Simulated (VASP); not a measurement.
# Ge2W (I4/mmm) in VASP: single point with PBEsol+D3(BJ)

Aim: the single point of Ge2W with PBEsol+D3(BJ).

Program: VASP 6.6.1. These are calculated values, not measurements. Logs are shortened: lines on timing, memory, paths and dates and some standing lists are left out, and cuts for length are marked.

### Step 1. The cell of the first run

The structure is tetragonal, space group I4/mmm (No. 139). The conventional cell has a = 3.320 Å, b = 3.320 Å, c = 8.192 Å, α = 90.00°, β = 90.00°, γ = 90.00°. Ge (site symmetry 4mm) has 9 Ge at 2.72 to 3.32 Å and 5 W at 2.72 to 2.73 Å within 3.6 Å. Within 3.6 Å of W (site symmetry 4/mmm) lie 10 Ge at 2.72 to 2.73 Å and 4 W at 3.32 Å.

### Step 2. Single point, PBEsol+D3(BJ)

Input file INCAR:

```
PREC = Accurate
ENCUT = 520
EDIFF = 1E-7
ISMEAR = 1
SIGMA = 0.1
LREAL = F
LASPH = T
NELM = 80
ALGO = Normal
ISIF = 2
LWAVE = F
LCHARG = T
GGA = PS
IVDW = 12
LELF = T
LVHAR = T
NBANDS = 28
```

Input file KPOINTS:

```
Automatic mesh
0
Gamma
  12 12 12
```

Input file POSCAR:

```
Ge2W
1.0
   -1.6600000000      1.6600000000      4.0960000000
    1.6600000000     -1.6600000000      4.0960000000
    1.6600000000      1.6600000000     -4.0960000000
Ge W
2 1
Direct
    0.3333000000      0.3333000000      0.0000000000
    0.6667000000      0.6667000000      0.0000000000
    0.0000000000      0.0000000000      0.0000000000
```

Potentials or basis: VASP PAW PBE potentials, release 64 (Ge_d, W_sv).

On the command line:

```console
$ cat potpaw_PBE.64/Ge_d/POTCAR potpaw_PBE.64/W_sv/POTCAR > POTCAR
$ mpirun -np 1 vasp_std > vasp.out
```

OUTCAR:

```text
PREC = Accurate
   ENCUT = 520
   EDIFF = 1E-7
   ISMEAR = 1
   LREAL = F
   LASPH = T
   NELM = 80
   ISIF = 2
   GGA = PS
   IVDW = 12
 IVDW          = 12

 ion  position               nearest neighbor table
   1  0.333  0.333  0.000-   2 2.72   2 2.72   2 2.72   2 2.72   3 2.72   3 2.72   3 2.72   3 2.72
                             3 2.73   2 2.73
   2  0.667  0.667  0.000-   1 2.72   1 2.72   1 2.72   1 2.72   3 2.72   3 2.72   3 2.72   3 2.72
                             3 2.73   1 2.73
   3  0.000  0.000  0.000-   2 2.72   2 2.72   1 2.72   2 2.72   1 2.72   1 2.72   2 2.72   1 2.72
                             1 2.73   2 2.73

  LATTYP: Found a body centered tetragonal cell.
 ALAT       =     3.3200000000
 C/A-ratio  =     2.4674698795

  Lattice vectors:

 A1 = (  -1.6600000000,   1.6600000000,   4.0960000000)
 A2 = (   1.6600000000,  -1.6600000000,   4.0960000000)
 A3 = (   1.6600000000,   1.6600000000,  -4.0960000000)

Analysis of symmetry for initial positions (statically):
=====================================================================
 Subroutine PRICEL returns:
 Original cell was already a primitive cell.

 Routine SETGRP: Setting up the symmetry group for a
 body centered tetragonal supercell.

 Subroutine GETGRP returns: Found 16 space group operations
 (whereof 16 operations were pure point group operations)
 out of a pool of 16 trial point group operations.

The static configuration has the point symmetry D_4h.

Analysis of symmetry for dynamics (positions and initial velocities):
=====================================================================
 Subroutine PRICEL returns:
 Original cell was already a primitive cell.

 Routine SETGRP: Setting up the symmetry group for a
 body centered tetragonal supercell.

 Subroutine GETGRP returns: Found 16 space group operations
 (whereof 16 operations were pure point group operations)
 out of a pool of 16 trial point group operations.

The dynamic configuration has the point symmetry D_4h.

 Subroutine INISYM returns: Found 16 space group operations
 (whereof 16 operations are pure point group operations),
 and found     1 'primitive' translations

----------------------------------------------------------------------------------------

                                     Primitive cell

[... 88 lines left out ...]
   LSORBIT =      F    spin-orbit coupling
   LASPH  =      T    aspherical Exc in radial PAW
   ENCUT  =  520.0 eV  38.22 Ry    6.18 a.u.   8.78  8.78  8.78*2*pi/ulx,y,z
   NELM   =     80;   NELMIN=  2; NELMDL= -5     # of ELM steps
   EDIFF  = 0.1E-06   stopping-criterion for ELM
   LREAL  =      F    real-space projection
   EDIFFG = 0.1E-05   stopping-criterion for IOM
   NSW    =      0    number of steps for IOM
   IBRION =     -1    ionic relax: 0-MD 1-quasi-New 2-CG
   NFREE  =      0    steps in history (QN), initial steepest desc. (CG)
   ISIF   =      2    stress and relaxation
   ISYM   =      2    0-nonsym 1-usesym 2-fastsym
   POTIM  = 0.5000    time-step for ionic-motion
   TEBEG  =    0.0;   TEEND  =   0.0 temperature during run
   PSTRESS=    0.0 pullay stress
   NELECT =      42.0000    total number of electrons
   NUPDOWN=      -1.0000    fix difference up-down
   EMIN   =  10.00;   EMAX   =-10.00  energy-range for DOS
   EFERMI =   0.00;   METHOD = LEGACY
   ISMEAR =     1;   SIGMA  =   0.10  broadening in eV -4-tet -1-fermi 0-gaus
   EFERMI_NEDOS =   21; number of points for ismear=-14 and -15
   IALGO  =     38    algorithm
   IMIX   =      4    mixing-type and parameters
     AMIX     =   0.40;   BMIX     =  1.00
     AMIX_MAG =   1.60;   BMIX_MAG =  1.00
  volume/ion in A,a.u.               =      15.05       101.56
  Fermi-wavevector in a.u.,A,eV,Ry     =   1.598132  3.020031 34.749617  2.554025
  Thomas-Fermi vector in A             =   2.695629
   LORBIT       =      0    0 simple, 1 ext, 2 COOP (PROOUT), +10 PAW based schemes
   GGA     = PS    functional components
   LHFCALC =     F    Hartree Fock is set to
   AEXX    =    0.0000 exact exchange contribution
   IVDW    =    12    specifies the selected vdW correction
   LEPSILON=     F    determine dielectric tensor
   LRPA    =     F    only Hartree local field effects (RPA)
 non-spin polarized calculation
 Methfessel and Paxton  Order N= 1 SIGMA  =   0.10
  energy-cutoff  :      520.00
  volume of cell :       45.15
 maximum number of plane-waves:      1234
   NGX = 17   NGY = 17   NGZ = 17

 number of electron      42.0000011 magnetization

 Free energy of the ion-electron system (eV)
  ---------------------------------------------------
  ext. energy  EPLUGINS =         0.00000000
  ---------------------------------------------------
  free energy    TOTEN  =       -23.73209816 eV

  energy without entropy =      -23.73223750  energy(sigma->0) =      -23.73214461

 E-fermi :  10.1327     XC(G=0): -13.1215

 val. band max:       10.1023352407   @ k =  -0.1667  -0.1667   0.0833
 cond. band min:      10.1327932969   @ k =  -0.2500  -0.2500   0.1667
 fundamental gap:      0.0304580562
 Fermi energy:        10.1326952727

 k-point     1 :       0.0000    0.0000    0.0000
  band No.  band energies     occupation
      1     -63.8785      2.00000
      2     -28.1103      2.00000
      3     -28.0731      2.00000
      4     -28.0731      2.00000
      5     -14.5967      2.00000
      6     -14.5903      2.00000
[... 733 lines left out ...]
     27      17.2773      0.00000
     28      17.9830      0.00000

 [... further k-points ...]

------------------------ aborting loop because EDIFF is reached ----------------------------------------

 Edisp (eV)   -1.57510

 E8    (eV) :    -1.0959

  FORCE on cell =-STRESS in cart. coord.  units (eV):
  Direction    XX          YY          ZZ          XY          YZ          ZX
  --------------------------------------------------------------------------------------
  -------------------------------------------------------------------------------------
  Total      -2.18817    -2.18817    -2.08524     0.00000     0.00000     0.00000
  in kB     -77.65267   -77.65267   -73.99972     0.00000     0.00000     0.00000
  external pressure =      -76.44 kB  Pullay stress =        0.00 kB

 VOLUME and BASIS-vectors are now :
 -----------------------------------------------------------------------------
  energy-cutoff  :      520.00
  volume of cell :       45.15
      direct lattice vectors                 reciprocal lattice vectors
    -1.660000000  1.660000000  4.096000000     0.000000000  0.301204819  0.122070312
     1.660000000 -1.660000000  4.096000000     0.301204819  0.000000000  0.122070312
     1.660000000  1.660000000 -4.096000000     0.301204819  0.301204819  0.000000000

 POSITION                                       TOTAL-FORCE (eV/Angst)
 -----------------------------------------------------------------------------------
      0.00000      0.00000      2.73039        -0.000000     -0.000000      0.612079
      0.00000      0.00000      5.46161         0.000000      0.000000     -0.612079
      0.00000      0.00000      0.00000         0.000000      0.000000      0.000000
 -----------------------------------------------------------------------------------
    total drift:                                0.000000      0.000000      0.000000

  FREE ENERGIE OF THE ION-ELECTRON SYSTEM (eV)
  ---------------------------------------------------
  free  energy   TOTEN  =       -25.3071988119 eV

  energy  without entropy=      -25.3073381596  energy(sigma->0) =      -25.30724526
```

Run time: 6.3 min. Hardware: 1 thread of Intel Xeon 8259CL, shared host; peak memory 0.35 GiB.

What came out:

- Free energy: -25.3072 eV
- Pressure: -7.6 GPa
- Largest force: 0.612 eV/Å
- Band gap on the k mesh: zero (bands 21 and 22 overlap by 1.33 eV)
- Dispersion energy per atom: -0.525 eV

Forces in eV/Å, atoms in the order of the input:
```
Ge   0.000  0.000  0.612
Ge   0.000  0.000 -0.612
W    0.000  0.000  0.000
```

Stress tensor (GPa, compression positive):
```
-7.77  0.00  0.00
 0.00 -7.77  0.00
 0.00  0.00 -7.40
```

Caveat: three body term missing; the cell stands under tension; the PAW data sets were made with another functional, which shifts forces and pressure a little; spin-orbit coupling is left out, which moves the levels of the heavy elements.

The gap in the log of VASP goes by the Fermi energy; the results here count the filled bands.